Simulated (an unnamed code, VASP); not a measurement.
# Ta2O5: VASP beside the unnamed code

Wanted: the spread between two codes on one cell, functional and k mesh. The cell is taken from a series of runs on this material, whose earlier steps may have relaxed, scaled, displaced or heated it; both programs get it as it stands.

Main program and level: unnamed code; plane waves, with VASP 6.6.1 beside it; PBE.

## 1. The structure

The structure is orthorhombic, space group Pmmm (No. 47). Conventional cell: a = 3.677 Å, b = 3.897 Å, c = 6.217 Å, α = 90.00°, β = 90.00°, γ = 90.00°. Ta has 6 O at 1.95 to 2.15 Å nearest. Nearest to Ta lie 6 O at 1.84 to 2.00 Å. Nearest to O lie 3 Ta at 2.00 to 2.15 Å. Nearest to O lie 2 Ta at 1.95 Å. Nearest to O lie 2 Ta at 1.84 Å. Nearest to O lie 2 Ta at 1.95 Å. Farther neighbours and most contacts between anions are not listed.

## 2. The unnamed code: G0W0 gap, PBE

Unnamed-code runs on PAW files that the input asks for by source.

Quasiparticle shifts depend on high empty states and on the cores, so they are the hardest test of two PAW sets.

input.yaml reads:

```yaml
crystal:
  lattice:
    - [3.677, 0.0, 0.0]
    - [0.0, 3.897, 0.0]
    - [0.0, 0.0, 6.217]
  atoms:
    - { symbol: Ta, position: [0.5, 0.0, 0.5] }
    - { symbol: Ta, position: [0.0, 0.0, 0.0] }
    - { symbol: O, position: [0.0, 0.0, 0.3220028454] }
    - { symbol: O, position: [0.0, 0.0, 0.6779971546] }
    - { symbol: O, position: [0.5, 0.5, 0.5] }
    - { symbol: O, position: [0.5, 0.0, 0.0] }
    - { symbol: O, position: [0.0, 0.5, 0.0] }
kpoints:
  mp_grid: { grid: [6, 6, 4] }
hamiltonian:
  xc: pbe
  pseudopotentials: { kind: paw, source: dft }
scf:
  occupations: { method: fixed }
gw:
  n_empty_bands: 233
  ecut_chi: 110.0
  qp_bands: [v2, c2]
  qp_kpoints: band_edges
  screening: { model: contour_deformation }
```

The run is started by

```console
dft run input.yaml --threads 4 --pin off --max-ram 138240MiB --backend cuda --events-out ev --progress --plain --runs-dir out --devices 1 --max-vram 26GiB
```

Numbers of over 12 decimals in the logs are rounded to 6 here.

What it wrote:

```text
GPUs: using 1 of 1 available (devices: 1).
Engine: dft, x86_64-unknown-linux-gnu
Pseudopotentials: kind: paw
Pseudopotential: Ta, paw, valence charge 27, recommended cutoff 520 eV (normal), Ta.paw
Pseudopotential: O, paw, valence charge 6, recommended cutoff 930 eV (normal), O.paw
Functional definition: PBE
  parameter kappa = 0.804
  parameter beta = 0.066725
  exchange = pbe_x(kappa = kappa, mu = beta*pi^2/3)
  correlation = pbe_c(beta = beta)
device memory: the entry about to start is reckoned to put 7.1 GiB on a device that reports 54.3 GiB free (of which the cap on the GPU budget leaves the run 26.0 GiB)
GPU FFT provider: cuFFT
GPU libraries: cuBLAS 13.8.2, cuFFT 12.4.0, cuSOLVER 12.3.4
Crystal: 7 atoms, lattice volume = 89.085 Å³
Basis set: ecut = 930 eV, 5767 PW (Γ)
Bands: 51, of which v1, the nominal top of the filled ones, is band 42 counted from 1 (41 counted from 0)
Symmetry: 8 space group operations
Space group: Pmmm (ITA 47), of the structure as read, at distance tolerance 4.5e-5 Å
k-points: 48 of 144
Non-local potential: Ta, projectors of the file, l = 0: 3, l = 1: 3, l = 2: 2, l = 3: 3
Non-local potential: O, projectors of the file, l = 0: 2, l = 1: 2, l = 2: 1
PAW form: soft (Blöchl's): semilocal exchange-correlation on the pseudo side does not see the compensation charge
PAW one-centre angular grid: Ta, 590 points (default); XC on 96 Gauss nodes
PAW one-centre angular grid: O, 110 points (default); XC on 64 Gauss nodes
Initial density: superposition of atomic densities (chi_scale 0.1, normalization cell, long waves kept (reshape's long-wave potential 0.02 eV rms))
Initial wavefunctions: pseudopotential atomic-orbital guess
GPU buffer pool allocated for 145800 grid points (all kernels)
GPU transforms: local potential and band sums: pruned to the plane-wave sphere, on 40×45×64
Functional: x = pbe(κ = 0.804, μ = 0.219515), c = pbe(β = 0.066725)
SCF iter   1: F=—  HF=-36407.288878 eV  |F-HF|=—  |Δ(HF+E_count)|=         —  Δρ=8.42e-2  dr2=5.34e0  ethr=3.10e-3  ⟨swp⟩=3.6  Hψ=8018  notcnv=0  defer=251
preconditioner: auto → Resta (q_TF=auto, 2.702 Å⁻¹)  ε∞=3.6  [insulator: Δε(μ)=1.609 eV  Ē_g=21.638 eV  n_scr=36 (ndim 8)  ℏωp=35.2 eV  f_vac=0.090  ε∞_Penn≈3.6]
SCF iter   2: F=—  HF=-36405.805724 eV  |F-HF|=—  |Δ(HF+E_count)|=    1.48e0  Δρ=4.09e-2  dr2=1.22e0  ethr=3.10e-3  ⟨swp⟩=2.4  Hψ=4865  notcnv=0  defer=293
SCF iter   3: F=—  HF=-36405.482216 eV  |F-HF|=—  |Δ(HF+E_count)|=   3.24e-1  Δρ=1.48e-2  dr2=1.56e-1  ethr=1.45e-3  ⟨swp⟩=2.0  Hψ=4237  notcnv=0  defer=325
SCF iter   4: F=—  HF=-36405.446701 eV  |F-HF|=—  |Δ(HF+E_count)|=   3.55e-2  Δρ=5.30e-3  dr2=2.91e-2  ethr=1.85e-4  ⟨swp⟩=2.9  Hψ=4535  notcnv=0  defer=334
SCF iter   5: F=—  HF=-36405.455500 eV  |F-HF|=—  |Δ(HF+E_count)|=   8.80e-3  Δρ=4.07e-3  dr2=1.03e-2  ethr=3.47e-5  ⟨swp⟩=2.2  Hψ=4570  notcnv=0  defer=336
SCF iter   6: F=—  HF=-36405.456550 eV  |F-HF|=—  |Δ(HF+E_count)|=   1.05e-3  Δρ=8.04e-4  dr2=5.78e-4  ethr=1.23e-5  ⟨swp⟩=2.0  Hψ=3396  notcnv=0  defer=336
SCF iter   7: F=—  HF=-36405.456983 eV  |F-HF|=—  |Δ(HF+E_count)|=   4.33e-4  Δρ=4.97e-4  dr2=2.08e-4  ethr=6.88e-7  ⟨swp⟩=3.2  Hψ=4255  notcnv=0  defer=320
SCF iter   8: F=—  HF=-36405.457092 eV  |F-HF|=—  |Δ(HF+E_count)|=   1.09e-4  Δρ=2.31e-4  dr2=4.08e-5  ethr=2.47e-7  ⟨swp⟩=2.0  Hψ=3561  notcnv=0  defer=82
SCF iter   9: F=—  HF=-36405.457124 eV  |F-HF|=—  |Δ(HF+E_count)|=   3.17e-5  Δρ=5.50e-5  dr2=2.06e-6  ethr=4.86e-8  ⟨swp⟩=2.0  Hψ=4392  notcnv=0  defer=68
SCF iter  10: F=—  HF=-36405.457127 eV  |F-HF|=—  |Δ(HF+E_count)|=   2.57e-6  Δρ=2.41e-5  dr2=3.99e-7  ethr=2.45e-9  ⟨swp⟩=2.0  Hψ=4416  notcnv=0  defer=71
SCF iter  11: F=—  HF=-36405.457127 eV  |F-HF|=—  |Δ(HF+E_count)|=   3.73e-7  Δρ=1.33e-5  dr2=1.62e-7  ethr=1.19e-10  ⟨swp⟩=10.5  Hψ=9274  notcnv=0
SCF iter  12: F=-36405.457127 eV  HF=-36405.457127 eV  |F-HF|=2.79e-9  |Δ(HF+E_count)|=   2.41e-7  Δρ=6.45e-6  dr2=3.53e-8  ethr=1.19e-10  ⟨swp⟩=3.9  Hψ=6201  notcnv=0
SCF 1 converged in 12 iterations: F = -36405.457127 eV  dr2 = 3.53e-8
  greatest PAW one-centre occupation: 0.998 electrons in one spin orbital (limit 2), on the Ta atom at site 0 (counted from 0), in its partial waves of l = 3
device memory: the entry about to start is reckoned to put 7.0 GiB (of the 7.9 GiB reckoned in all, the device holds 0.9 GiB already) on a device that reports 53.4 GiB free (of which the cap on the GPU budget leaves the run 25.2 GiB)
NSCF: frozen V_eff on 48 k-points, pencils in batches of 32, up to order 204
the band table was solved once the SCF had ended and its energy, with any forces and stress, was formed, with the checks that follow a solve (9853 applications of the Hamiltonian). They found nothing against the state; the energy, forces and stress were not computed again (output.eigenvalues in the input reference)
[...]
0    43     11.3438   -11.2564    -5.1475   -16.9190  0.7586    11.8631    11.8589  root
     0    44     11.7472   -13.4777    -4.6993   -18.8017  0.7717    12.3774    12.3718  root
     3    41      9.7136   -26.4385     4.6960   -21.3778  0.7085     9.3420     9.3489  root
     3    42      9.8891   -26.0116     4.4991   -21.2343  0.7203     9.6081     9.6109  root
     3    43     11.4289   -11.2726    -5.1825   -16.9703  0.7557    11.9487    11.9442  root
     3    44     12.5867   -14.5151    -4.5585   -19.7698  0.7541    13.2926    13.2829  root
     6    41      9.6181   -27.3429     4.6811   -22.4229  0.7320     9.3777     9.3792  root
     6    42      9.9852   -25.7864     4.7628   -20.7442  0.7107     9.7028     9.7057  root
     6    43     11.5402   -11.2621    -5.3115   -17.1000  0.7517    12.0722    12.0668  root
     6    44     13.1451   -13.3974    -4.9673   -19.1341  0.7821    13.9228    13.9146  root
     9    41      9.6351   -27.4915     4.6700   -22.5878  0.7341     9.4000     9.4014  root
     9    42     10.0737   -25.9582     4.8409   -20.8547  0.7106     9.8087     9.8111  root
     9    43     11.5873   -11.2749    -5.3697   -17.1767  0.7496    12.1253    12.1194  root
     9    44     13.1595   -13.4137    -4.9779   -19.1637  0.7818    13.9399    13.9316  root
    12    41      9.8805   -25.2593     5.0088   -19.8459  0.6855     9.4704     9.4760  root
    12    42      9.9839   -25.8356     4.5775   -20.9605  0.7163     9.6830     9.6863  root
    12    43     11.6230   -12.3323    -5.0993   -17.9937  0.7458    12.1927    12.1852  root
    12    44     11.9174   -13.9668    -4.5990   -19.1924  0.7525    12.5516    12.5439  root
    15    41      9.8739   -25.5131     4.4964   -20.7145  0.7143     9.5681     9.5718  root
    15    42      9.9180   -25.6912     4.9908   -20.3197  0.6918     9.5321     9.5372  root
    15    43     11.6582   -12.1575    -5.1815   -17.8979  0.7451    12.2245    12.2170  root
    15    44     12.6348   -14.6208    -4.5971   -19.8968  0.7333    13.3201    13.3138  root
    24    41      9.6930   -27.9824     4.8156   -22.7298  0.7330     9.2436     9.2560  root
    24    42      9.8874   -25.4654     4.5778   -20.5648  0.7116     9.5594     9.5646  root
[...]
46    41      9.9796   -25.9284     4.8475   -20.8123  0.7086     9.7084     9.7110  root
    46    42     10.8532   -26.5109     4.9656   -21.2542  0.7143    10.5589    10.5622  root
    46    43     11.5963   -12.4949    -5.5253   -18.6384  0.7414    12.2242    12.2144  root
    46    44     14.2245   -16.0059    -4.8963   -21.7898  0.7505    15.1284    15.1120  root
    47    41      9.9533   -26.0527     4.8677   -20.9340  0.7091     9.7000     9.7022  root
    47    42     10.8536   -26.5140     4.9680   -21.2548  0.7142    10.5590    10.5624  root
    47    43     11.8645   -12.7723    -5.6713   -19.0780  0.7307    12.5100    12.4987  root
    47    44     14.1464   -15.9265    -4.9817   -21.7964  0.7523    15.0516    15.0347  root
```

It took 87 s on 1 × NVIDIA H100 80GB HBM3 (shared by up to 3 runs) with 4 threads of AMD EPYC 7R13 (Zen 3), shared host; peak memory 3 GiB.

Reading the cycles: dr2 is the Hartree energy of the density residual (eV), the measure of convergence; HF is the Harris–Foulkes estimate of the energy, which meets the free energy F at convergence.

[end of part 1 of 2]

[Lines on the potential files, build, host, timing and source positions are cut from VASP's logs without a mark.]

[Logs are printed without paths, hosts, clocks, repeated set-up lines and the standing remarks that a program may print on its own settings, such as how far it seeks lower states.]

[Hosts, paths, dates, database ids (printed as entryN), source tags and the programs' standing remarks are cut or masked in the printed files.]

[VASP runs that did not converge can be left out without a line of their own.]
